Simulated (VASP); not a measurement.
# PbIBr in VASP: single point with PBE

Aim: the single point of PbIBr with PBE.

Everything below comes from runs of VASP 6.6.1. Logs are shortened: lines on timing, memory, paths and dates and some standing lists are left out, and cuts for length are marked.

## 1. The cell of the first run

The cell holds a slab with vacuum, 3 atoms: a = 4.578 Å, b = 4.578 Å, c = 30.926 Å, α = 90.00°, β = 90.00°, γ = 120.00°.

## 2. Single point, PBE

INCAR

```
PREC = Accurate
ENCUT = 520
EDIFF = 1E-6
ISMEAR = 0
SIGMA = 0.01
LREAL = F
LASPH = T
NELM = 100
ALGO = Normal
ISIF = 2
LWAVE = F
LCHARG = F
LDIPOL = T
IDIPOL = 3
DIPOL = 0.5 0.5 0.319
GGA = PE
NBANDS = 21
```

KPOINTS

```
regular mesh
0
Gamma
  7 7 1
```

POSCAR

```
PbIBr
1.0
    4.5782176193      0.0000000030      0.0000000000
   -2.2891088123      3.9648527608      0.0000000000
    0.0000000000      0.0000000000     30.9261778598
Pb I Br
1 1 1
Direct
    0.0000000000      0.0000000000      0.3222054971
    0.3333333333      0.6666666667      0.2600042664
    0.6666666667      0.3333333333      0.3739136261
```

Potentials or basis: VASP PAW PBE potentials, release 64 (Pb_d, I, Br).

Command:

```bash
$ cat potpaw_PBE.64/Pb_d/POTCAR potpaw_PBE.64/I/POTCAR potpaw_PBE.64/Br/POTCAR > POTCAR
$ mpirun -np 1 vasp_std > vasp.out
```

OUTCAR:

```text
PREC = Accurate
   ENCUT = 520
   EDIFF = 1E-6
   ISMEAR = 0
   LREAL = F
   LASPH = T
   NELM = 100
   ISIF = 2
   GGA = PE

 ion  position               nearest neighbor table
   1  0.000  0.000  0.322-   3 3.09   3 3.09   3 3.09   2 3.27   2 3.27   2 3.27
   2  0.333  0.667  0.260-   1 3.27   1 3.27   1 3.27
   3  0.667  0.333  0.374-   1 3.09   1 3.09   1 3.09

  LATTYP: Found a hexagonal cell.
 ALAT       =     4.5782176193
 C/A-ratio  =     6.7550694247

  Lattice vectors:

 A1 = (   4.5782176193,   0.0000000030,   0.0000000000)
 A2 = (  -2.2891088123,   3.9648527608,   0.0000000000)
 A3 = (   0.0000000000,   0.0000000000,  30.9261778598)

Analysis of symmetry for initial positions (statically):
=====================================================================
 Subroutine PRICEL returns:
 Original cell was already a primitive cell.

 Routine SETGRP: Setting up the symmetry group for a
 hexagonal supercell.

 Subroutine GETGRP returns: Found  6 space group operations
 (whereof  6 operations were pure point group operations)
 out of a pool of 24 trial point group operations.

The static configuration has the point symmetry C_3v.

Analysis of symmetry for dynamics (positions and initial velocities):
=====================================================================
 Subroutine PRICEL returns:
 Original cell was already a primitive cell.

 Routine SETGRP: Setting up the symmetry group for a
 hexagonal supercell.

 Subroutine GETGRP returns: Found  6 space group operations
 (whereof  6 operations were pure point group operations)
 out of a pool of 24 trial point group operations.

The dynamic configuration has the point symmetry C_3v.

 Subroutine INISYM returns: Found  6 space group operations
 (whereof  6 operations are pure point group operations),
 and found     1 'primitive' translations

----------------------------------------------------------------------------------------

                                     Primitive cell

  volume of cell :     561.3707

  direct lattice vectors                    reciprocal lattice vectors
     4.578217619  0.000000003  0.000000000     0.218425615  0.126108088  0.000000000
    -2.289108812  3.964852761  0.000000000    -0.000000000  0.252216175  0.000000000
     0.000000000  0.000000000 30.926177860     0.000000000  0.000000000  0.032335066

  length of vectors
     4.578217619  4.578217619 30.926177860     0.252216175  0.252216175  0.032335066

  position of ions in fractional coordinates (direct lattice)
     0.000000000  0.000000000  0.322205497
     0.333333333  0.666666667  0.260004266
     0.666666667  0.333333333  0.373913626

  ion indices of the primitive-cell ions
   primitive index   ion index
                 1           1
                 2           2
                 3           3

----------------------------------------------------------------------------------------

 KPOINTS: regular mesh

Automatic generation of k-mesh.
 Grid dimensions read from file:
 generate k-points for:    7    7    1

 Generating k-lattice:

  Cartesian coordinates                     Fractional coordinates (reciprocal lattice)
     0.031203659  0.018015441  0.000000000     0.142857143  0.000000000  0.000000000
    -0.000000000  0.036030882  0.000000000     0.000000000  0.142857143  0.000000000
     0.000000000  0.000000000  0.032335066     0.000000000  0.000000000  1.000000000

  Length of vectors
     0.036030882  0.036030882  0.032335066

  Shift w.r.t. Gamma in fractional coordinates (k-lattice)
     0.000000000  0.000000000  0.000000000

 Subroutine IBZKPT returns following result:
 ===========================================

 Found      8 irreducible k-points:

 Following reciprocal coordinates:
            Coordinates               Weight
  0.000000  0.000000  0.000000      1.000000
  0.142857  0.000000  0.000000      6.000000
  0.285714  0.000000  0.000000      6.000000
  0.428571  0.000000  0.000000      6.000000
  0.142857  0.142857  0.000000      6.000000
  0.285714  0.142857  0.000000     12.000000
  0.428571  0.142857  0.000000      6.000000
  0.285714  0.285714  0.000000      6.000000
   k-points           NKPTS =      8   k-points in BZ     NKDIM =      8   number of bands    NBANDS=     21
   number of dos      NEDOS =    301   number of ions     NIONS =      3
   total plane-waves  NPLWV = 311040
   dimension x,y,z NGX =    36 NGY =   36 NGZ =  240
   dimension x,y,z NGXF=    72 NGYF=   72 NGZF=  480
   ions per type =               1   1   1
   NGX,Y,Z   is equivalent  to a cutoff of  13.07, 13.07, 12.90 a.u.
   NGXF,Y,Z  is equivalent  to a cutoff of  26.14, 26.14, 25.80 a.u.
 SYSTEM =  unknown system
   PREC   = accura    normal or accurate (medium, high low for compatibility)
   ISTART =      0    job   : 0-new  1-cont  2-samecut
   ICHARG =      2    charge: 1-file 2-atom 10-const
   ISPIN  =      1    spin polarized calculation?
   LNONCOLLINEAR =      F non collinear calculations
   LSORBIT =      F    spin-orbit coupling
   LASPH  =      T    aspherical Exc in radial PAW
   ENCUT  =  520.0 eV  38.22 Ry    6.18 a.u.   8.51  8.51 57.50*2*pi/ulx,y,z
   NELM   =    100;   NELMIN=  2; NELMDL= -5     # of ELM steps
   EDIFF  = 0.1E-05   stopping-criterion for ELM
   LREAL  =      F    real-space projection
   EDIFFG = 0.1E-04   stopping-criterion for IOM
   NSW    =      0    number of steps for IOM
   IBRION =     -1    ionic relax: 0-MD 1-quasi-New 2-CG
   NFREE  =      0    steps in history (QN), initial steepest desc. (CG)
   ISIF   =      2    stress and relaxation
   ISYM   =      2    0-nonsym 1-usesym 2-fastsym
   POTIM  = 0.5000    time-step for ionic-motion
   TEBEG  =    0.0;   TEEND  =   0.0 temperature during run
   PSTRESS=    0.0 pullay stress
   NELECT =      28.0000    total number of electrons
   NUPDOWN=      -1.0000    fix difference up-down
   EMIN   =  10.00;   EMAX   =-10.00  energy-range for DOS
   EFERMI =   0.00;   METHOD = LEGACY
   ISMEAR =     0;   SIGMA  =   0.01  broadening in eV -4-tet -1-fermi 0-gaus
   EFERMI_NEDOS =   21; number of points for ismear=-14 and -15
   IALGO  =     38    algorithm
   IMIX   =      4    mixing-type and parameters
     AMIX     =   0.40;   BMIX     =  1.00
     AMIX_MAG =   1.60;   BMIX_MAG =  1.00
  volume/ion in A,a.u.               =     187.12      1262.77
  Fermi-wavevector in a.u.,A,eV,Ry     =   0.602621  1.138789  4.940984  0.363152
  Thomas-Fermi vector in A             =   1.655297
   LORBIT       =      0    0 simple, 1 ext, 2 COOP (PROOUT), +10 PAW based schemes
   GGA     = PE    functional components
   LHFCALC =     F    Hartree Fock is set to
   AEXX    =    0.0000 exact exchange contribution
   IVDW    =     0    specifies the selected vdW correction
   LEPSILON=     F    determine dielectric tensor
   LRPA    =     F    only Hartree local field effects (RPA)
 non-spin polarized calculation
 Gauss-broadening in eV      SIGMA  =   0.01
  energy-cutoff  :      520.00
  volume of cell :      561.37
 maximum number of plane-waves:     15241
 NGX is ok and might be reduce to    36
   NGX = 17   NGY = 17   NGZ =115

 number of electron      28.0000000 magnetization

 dipolmoment           0.000000      0.000000      0.022444 electrons x Angstroem

 Free energy of the ion-electron system (eV)
  ---------------------------------------------------
  ext. energy  EPLUGINS =         0.00000000
  ---------------------------------------------------
  free energy    TOTEN  =        -9.13009027 eV

  energy without entropy =       -9.13009027  energy(sigma->0) =       -9.13009027

 E-fermi :  -4.9260     XC(G=0):  -2.0104

 val. band max:       -5.0425018392   @ k =   0.1429   0.1429   0.0000
 cond. band min:      -2.3427054570   @ k =   0.0000   0.0000   0.0000
 fundamental gap:      2.6997963822
 Fermi energy:        -4.9259629038

 k-point     1 :       0.0000    0.0000    0.0000
  band No.  band energies     occupation
      1     -20.7724      2.00000
      2     -20.7712      2.00000
      3     -20.7712      2.00000
      4     -20.7573      2.00000
      5     -20.7573      2.00000
      6     -18.4141      2.00000
[... 13 lines left out ...]
     20       1.7394      0.00000
     21       2.0975      0.00000

 k-point     2 :       0.1429    0.0000    0.0000
  band No.  band energies     occupation
      1     -20.7828      2.00000
      2     -20.7697      2.00000
      3     -20.7693      2.00000
      4     -20.7581      2.00000
      5     -20.7556      2.00000
      6     -18.3718      2.00000
[... 13 lines left out ...]
     20       1.9462      0.00000
     21       2.2622      0.00000

 k-point     3 :       0.2857    0.0000    0.0000
  band No.  band energies     occupation
      1     -20.8068      2.00000
      2     -20.7686      2.00000
      3     -20.7662      2.00000
      4     -20.7574      2.00000
      5     -20.7493      2.00000
      6     -18.2738      2.00000
[... 13 lines left out ...]
     20       2.1713      0.00000
     21       2.5384      0.00000

 k-point     4 :       0.4286    0.0000    0.0000
  band No.  band energies     occupation
      1     -20.8256      2.00000
      2     -20.7689      2.00000
      3     -20.7664      2.00000
      4     -20.7542      2.00000
      5     -20.7430      2.00000
      6     -18.1920      2.00000
[... 13 lines left out ...]
     20       2.8822      0.00000
     21       3.4688      0.00000

 k-point     5 :       0.1429    0.1429    0.0000
  band No.  band energies     occupation
      1     -20.7979      2.00000
      2     -20.7715      2.00000
      3     -20.7654      2.00000
      4     -20.7588      2.00000
      5     -20.7513      2.00000
      6     -18.3014      2.00000
[... 13 lines left out ...]
     20       2.1908      0.00000
     21       2.3423      0.00000

 k-point     6 :       0.2857    0.1429    0.0000
  band No.  band energies     occupation
      1     -20.8156      2.00000
      2     -20.7738      2.00000
      3     -20.7638      2.00000
      4     -20.7568      2.00000
      5     -20.7463      2.00000
      6     -18.2102      2.00000
[... 13 lines left out ...]
     20       2.5748      0.00000
     21       3.0167      0.00000

 k-point     7 :       0.4286    0.1429    0.0000
  band No.  band energies     occupation
      1     -20.8233      2.00000
      2     -20.7751      2.00000
      3     -20.7640      2.00000
      4     -20.7540      2.00000
      5     -20.7449      2.00000
      6     -18.1684      2.00000
[... 13 lines left out ...]
     20       3.1046      0.00000
     21       3.4062      0.00000

 k-point     8 :       0.2857    0.2857    0.0000
  band No.  band energies     occupation
      1     -20.8152      2.00000
      2     -20.7842      2.00000
      3     -20.7596      2.00000
      4     -20.7555      2.00000
      5     -20.7485      2.00000
      6     -18.1577      2.00000
[... 13 lines left out ...]
     20       3.0022      0.00000
     21       3.1929      0.00000

------------------------ aborting loop because EDIFF is reached ----------------------------------------

 vacuum level on the upper side and lower side of the slab       (xc-potential included)         0.044        -0.116

  FORCE on cell =-STRESS in cart. coord.  units (eV):
  Direction    XX          YY          ZZ          XY          YZ          ZX
  --------------------------------------------------------------------------------------
  -------------------------------------------------------------------------------------
  Total       -0.0247650     -0.0247650     -0.0403029      0.0000000      0.0000000     -0.0000000
  in kB       -0.0706804     -0.0706804     -0.1150263      0.0000000      0.0000000     -0.0000000
  external PRESSURE =      -0.0854623 kB  Pullay stress =       0.0000000 kB

 VOLUME and BASIS-vectors are now :
 -----------------------------------------------------------------------------
  energy-cutoff  :      520.00
  volume of cell :      561.37
      direct lattice vectors                 reciprocal lattice vectors
     4.578217619  0.000000003  0.000000000     0.218425615  0.126108088  0.000000000
    -2.289108812  3.964852761  0.000000000    -0.000000000  0.252216175  0.000000000
     0.000000000  0.000000000 30.926177860     0.000000000  0.000000000  0.032335066

 POSITION                                       TOTAL-FORCE (eV/Angst)
 -----------------------------------------------------------------------------------
      0.00000      0.00000      9.96458        -0.000000      0.000000      0.003261
     -0.00000      2.64324      8.04094        -0.000000      0.000000      0.004998
      2.28911      1.32162     11.56372         0.000000     -0.000000     -0.008259
 -----------------------------------------------------------------------------------
    total drift:                               -0.000000     -0.000000     -0.000666

  FREE ENERGIE OF THE ION-ELECTRON SYSTEM (eV)
  ---------------------------------------------------
  free  energy   TOTEN  =        -9.1300902681 eV

  energy  without entropy=       -9.1300902681  energy(sigma->0) =       -9.13009027

 vacuum level on the upper side and lower side of the slab         1.748         1.547
```

It took 1.9 min on 1 thread of Intel Xeon Platinum 8488C (Sapphire Rapids), shared host; peak memory 0.72 GiB.

Results:

| Item | Value |
| --- | --- |
| Free energy | -9.1301 eV |
| Largest force | 0.008 eV/Å |
| Band gap on the k mesh | 2.70 eV, indirect (least direct gap 3.02 eV) |

Forces in eV/Å, atoms in the order of the input:
```
Pb   0.000  0.000  0.003
I    0.000  0.000  0.005
Br   0.000  0.000 -0.008
```

Caveat: spin-orbit coupling is left out, which moves the levels of the heavy elements.
